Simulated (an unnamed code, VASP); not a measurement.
# Cross-check of AlN between VASP and the unnamed code, part 2 of 2

Wanted: the spread between two codes on one cell, functional and k mesh. The cell is taken from a series of VASP runs on this material, whose earlier steps may have relaxed, scaled or displaced it; both programs get it as it stands.

VASP 6.6.1 and the unnamed code.

So far: The starting structure; VASP: relaxation of cell and atoms, r2SCAN with rVV10.

**3. The unnamed code: relaxation of cell and atoms, r2SCAN with rVV10**

Level of this step: the unnamed code beside VASP: Kohn-Sham DFT, plane waves, r2SCAN with rVV10 (unnamed code).

The unnamed code runs on its default PAW (the set named soft_2) files.

The same cell, functional, mesh and smearing now go to the unnamed code, which takes its cutoff from its data sets.

input.yaml reads:

```yaml
crystal:
  lattice:
    - [3.102448971, 0.0, 0.0]
    - [-1.5512244855, 2.6867996229, 0.0]
    - [0.0, 0.0, 4.9694472396]
  atoms:
    - { symbol: Al, position: [0.6666666667, 0.3333333333, 0.5016405342] }
    - { symbol: Al, position: [0.3333333333, 0.6666666667, 0.0016405342] }
    - { symbol: "N", position: [0.6666666667, 0.3333333333, 0.8833594658] }
    - { symbol: "N", position: [0.3333333333, 0.6666666667, 0.3833594658] }
hamiltonian:
  xc: r2scan
  pseudopotentials: { kind: paw }
  dispersion: rvv10
kpoints:
  mp_grid: { grid: [9, 9, 4] }
scf:
  occupations: { method: gaussian, width: 0.03 }
relax:
  f_tol: 0.01
  max_steps: 60
  cell: { stress_tol: 0.05 }
output:
  forces: true
  stress: true
```

Started as:

```console
dft run input.yaml --threads 4 --pin off --max-ram 9216MiB --backend cpu --events-out ev --progress --plain --runs-dir out
```

Numbers of over 12 decimals in the logs are rounded to 6 here.

What it wrote:

```text
Engine: dft, aarch64-unknown-linux-gnu
Pseudopotentials: kind: paw
Pseudopotential: Al, paw, valence charge 3, recommended cutoff 500 eV (meta_gga), Al.paw
Pseudopotential: N, paw, valence charge 5, recommended cutoff 500 eV (meta_gga), N.paw
Functional definition: r2SCAN+rVV10
  parameter k0 = 0.174
  parameter k1 = 0.065
  parameter a1 = 4.9479
  exchange = r2scan_x(k0 = k0, k1 = k1, a1 = a1)
  correlation = r2scan_c + rvv10(11.95, 0.0093)
Crystal: 4 atoms, lattice volume = 41.424 Å³
Basis set: ecut = 500 eV, 1087 PW (Γ), exchange–correlation on 108×108×180 points (64 copies of the dense FFT grid, shifted against one another)
Bands: 12, of which v1, the nominal top of the filled ones, is band 8 counted from 1 (7 counted from 0)
Symmetry: 12 space group operations
Space group: P63mc (ITA 186), of the structure as read, at distance tolerance 3.5e-5 Å
k-points: 36 of 324 (time reversal used)
Non-local potential: Al, projectors of the file, l = 0: 2, l = 1: 2, l = 2: 1
Non-local potential: N, projectors of the file, l = 0: 2, l = 1: 2, l = 2: 1
PAW form: soft (Blöchl's): semilocal exchange-correlation on the pseudo side does not see the compensation charge
rVV10 density: all electrons in the spheres
PAW frozen core: Al, regenerated for the run's functional (the file was generated under x = pbe(κ = 0.804, μ = 0.219515), c = pbe(β = 0.066725))
PAW frozen core: N, regenerated for the run's functional (the file was generated under x = pbe(κ = 0.804, μ = 0.219515), c = pbe(β = 0.066725))
PAW one-centre angular grid: Al, 302 points (default); XC on 160 Gauss nodes
PAW one-centre angular grid: N, 302 points (default); XC on 160 Gauss nodes
Initial density: superposition of atomic densities (neutral atoms: chi_scale 0, normalization atom), corrected by the library's trained network
Initial wavefunctions: pseudopotential atomic-orbital guess
Functional: x = r2scan, c = r2scan + rvv10(b = 11.95, C = 0.0093); τ floored in thin density (d = 2e-4 eV/Å³)
SCF iter   1: F=—  HF=-1855.567374 eV  |F-HF|=—  |Δ(HF+E_count)|=         —  Δρ=5.72e-3  dr2=1.07e-2  dr2_τ=3.07e-1  ethr=1.77e-3  ⟨swp⟩=6.1  Hψ=2932  notcnv=0
preconditioner: auto → none  [insulator: Δε(μ)=4.768 eV  Ē_g=14.226 eV  σ=0.030 eV  W_gap=1.00  n_scr=2 (ndim 8)  ℏωp=23.1 eV  f_vac=0.000  D(μ)=0.00/eV (n_scr^D=0)  ε∞_Penn≈3.6]
SCF iter   2: F=—  HF=-1855.711568 eV  |F-HF|=—  |Δ(HF+E_count)|=   1.44e-1  Δρ=4.24e-3  dr2=3.84e-3  dr2_τ=1.36e-4  ethr=6.68e-5  ⟨swp⟩=3.0  Hψ=1289  notcnv=0
SCF iter   3: F=—  HF=-1855.710938 eV  |F-HF|=—  |Δ(HF+E_count)|=   6.31e-4  Δρ=8.63e-4  dr2=1.93e-4  dr2_τ=1.78e-5  ethr=2.40e-5  ⟨swp⟩=3.0  Hψ=864  notcnv=0
SCF iter   4: F=—  HF=-1855.711003 eV  |F-HF|=—  |Δ(HF+E_count)|=   6.52e-5  Δρ=9.86e-5  dr2=1.66e-6  dr2_τ=3.25e-7  ethr=1.21e-6  ⟨swp⟩=2.7  Hψ=703  notcnv=0
SCF iter   5: F=—  HF=-1855.711002 eV  |F-HF|=—  |Δ(HF+E_count)|=   1.18e-6  Δρ=6.53e-5  dr2=1.73e-6  dr2_τ=7.50e-8  ethr=1.04e-8  ⟨swp⟩=2.0  Hψ=704  notcnv=0
SCF iter   6: F=—  HF=-1855.711002 eV  |F-HF|=—  |Δ(HF+E_count)|=   7.18e-8  Δρ=1.82e-5  dr2=1.24e-7  dr2_τ=2.26e-9  ethr=1.04e-8  ⟨swp⟩=2.0  Hψ=707  notcnv=0
SCF iter   7: F=-1855.711002 eV  HF=-1855.711002 eV  |F-HF|=5.32e-11  |Δ(HF+E_count)|=   5.15e-9  Δρ=6.92e-7  dr2=1.93e-10  dr2_τ=6.48e-12  ethr=6.25e-10  ⟨swp⟩=4.0  Hψ=1356  notcnv=0
SCF 1 converged in 7 iterations: F = -1855.711002 eV  dr2 = 1.93e-10
  greatest PAW one-centre occupation: 0.794 electrons in one spin orbital (limit 2), on the N atom at site 3 (counted from 0), in its partial waves of l = 0
relax step   1: F+E_penalty+E_count = -1855.71100176 eV  Δ(F+E_penalty+E_count) = +0.000e0 eV  max|allowed force component| = 5.650e-4 eV/Å  Δτ_max = 0.0000 Å  P = +0.233 GPa  Ω = 41.424 Å³  (7 SCF iters, dr2 threshold 1.00e-7 eV, accepted)
[...]
relax step   2: F+E_penalty+E_count = -1855.71102231 eV  Δ(F+E_penalty+E_count) = -2.055e-5 eV  max|allowed force component| = 3.288e-4 eV/Å  Δτ_max = 0.0001 Å  P = +0.114 GPa  Ω = 41.447 Å³  energy of the carried Pulay correction = -5.704e-6 eV  (3 SCF iters, dr2 threshold 1.80e-7 eV, accepted)
[...]
relax step   3: F+E_penalty+E_count = -1855.71102480 eV  Δ(F+E_penalty+E_count) = -2.493e-6 eV  max|allowed force component| = 2.240e-4 eV/Å  Δτ_max = 0.0000 Å  P = -0.000 GPa  Ω = 41.469 Å³  energy of the carried Pulay correction = -1.114e-5 eV  (4 SCF iters, dr2 threshold 3.76e-8 eV, accepted)
[...]
relax step   4: F+E_penalty+E_count = -1855.71103644 eV  Δ(F+E_penalty+E_count) = -1.163e-5 eV  max|allowed force component| = 2.221e-4 eV/Å  Δτ_max = 0.0000 Å  P = -0.000 GPa  Ω = 41.469 Å³  stress off target by 8.50e-4 GPa  SCF on the basis re-selected at this cell (its energy is not comparable with the rows above)  (4 SCF iters)
basis re-selected at this cell: Δ(F+E_penalty+E_count) = -1.163e-5 eV, ΔP = -0.000 GPa vs the last step (what re-selecting the basis moved, of the pressure what is left beyond the Pulay correction that the steps carried, after the strain that the cell walked since its last selection, with what the two solves' SCF thresholds leave and, on support functions, any second-order correction that the steps lacked; it is no m [...]
SCF converged after 4 iterations
Free energy (F): -1855.711036 eV
Harris-Foulkes:  -1855.711036 eV  (|F-HF|=4.55e-13)
Internal energy: -1855.711036 eV  (E = F + TS)
E sigma→0 (E₀):  -1855.711036 eV
Fermi energy:    9.393890 eV
--- Per-component energies (eV) ---
  E_band       = 23.395252
  E_kinetic    = 321.395591
  E_local      = -447.459097  (includes V_loc(G=0)·N_el)
  E_nonlocal   = 108.550442
  E_hartree    = 156.771454
  E_xc         = -196.585999
  E_vxc        = -238.364534  (∫ρ·V_xc dr)
  E_paw        = -1204.949421  (= ΣΔE_a)
  E_vpaw       = -47.068093  (= ΣTr[D̂ρ^β])
  E_aug_tail   = 0.000025  (compensation charges beyond the density's cutoff)
  E_vtau       = 12.798005  (kinetic-family band-sum trace: ∫τ·v_τ [+ j·A + Jᵃ·Aᵃ] dr)
  E_ewald      = -593.254687
  E_core_change = -0.179345  (= ΣΔE_core)
  E_smearing   = -0.000000  (= −TS)
  E_closure    = 0.000000  (closes the sum)
  Σ components = -1855.711036   (vs F -1855.711036, Δ=0.00e0)
--- Forces (eV/Å), atoms counted from 1 ---
  atom   1  Al     0.00000000     0.00000000    -0.00021304
  atom   2  Al    -0.00000000    -0.00000000    -0.00021304
  atom   3  N      0.00000000    -0.00000000     0.00023126
  atom   4  N     -0.00000000     0.00000000     0.00023126
  max |Σ_I F_I| component: 3.65e-5 eV/Å
--- Stress (GPa, compression-positive) ---
       -0.000850       0.000000      -0.000000
       -0.000000      -0.000850       0.000000
       -0.000000       0.000000       0.000633
  P = ⅓ Tr σ = -0.0004 GPa (-0.004 kbar)
--- Relaxed structure (3 steps of the walk, 3 accepted, 1 SCFs on fresh bases) ---
  F+E_penalty+E_count = -1855.71103644 eV   max|allowed force component| = 2.221e-4 eV/Å   (the final SCF, on the basis selected at the relaxed cell)
  cell:  # Å, volume = 41.4695 Å³
    - [3.103349, 0.0, 0]
    - [-1.551674, 2.687579, 0]
    - [0, 0, 4.972064]
  atoms:
    - { symbol: Al, position: [0.666667, 0.333333, 0.501663] }
    - { symbol: Al, position: [0.333333, 0.666667, 0.0016631] }
    - { symbol: N, position: [0.666667, 0.333333, 0.883337] }
    - { symbol: N, position: [0.333333, 0.666667, 0.383337] }
```

The job ended after 5.5 s (4 threads of Arm Neoverse V2, shared host; peak memory 0.48 GiB; 19 s of CPU time).

**4. Differences**

Known differences besides the potentials themselves: VASP keeps PBE cores, the unnamed code makes them for the functional; both relaxations stop at a tolerance, which leaves soft axes loose, and VASP keeps its plane-wave basis; the cutoff is 500 eV in the unnamed code and 520 eV in VASP; the unnamed code adds a Pulay correction to the stress that steers its cell, VASP none. Total energies have different zeros and are not compared.

Both answers:

```tsv
quantity	unnamed code	VASP	difference
volume (Å³)	41.47	41.41	+0.15 %
edge a after relaxation, in the typed setting (Å)	3.103	3.102	+0.04 %
edge c after relaxation, in the typed setting (Å)	4.972	4.969	+0.06 %
```

The walks stopped with 0.00 GPa left in the unnamed code and -0.04 GPa in VASP; each walk ends within a tolerance, so the volume difference is uncertain by about these residues over the bulk modulus, most in soft cells.

**5. Results**

| Property | Result |
| --- | --- |
| difference in volume (relaxation of cell and atoms, r2SCAN with rVV10) | 0.15 % |

What this shows: The difference in volume is 0.15 % (relaxation of cell and atoms, r2SCAN with rVV10), within the 1.2 % picked in this series as the mark of a large difference, as far as the stopping tolerances let one tell. 1 further run of this series is not shown here. Such differences can come from data sets, numerical settings and the points named under the comparisons, not from the functional's error against experiment.

[Lines on the potential files, build, host, timing and source positions are cut from VASP's logs without a mark.]

[Logs are printed without paths, hosts, clocks, repeated set-up lines and the standing remarks that a program may print on its own settings, such as how far it seeks lower states.]

[Hosts, paths, dates, database ids (printed as entryN), source tags and the programs' standing remarks are cut or masked in the printed files.]
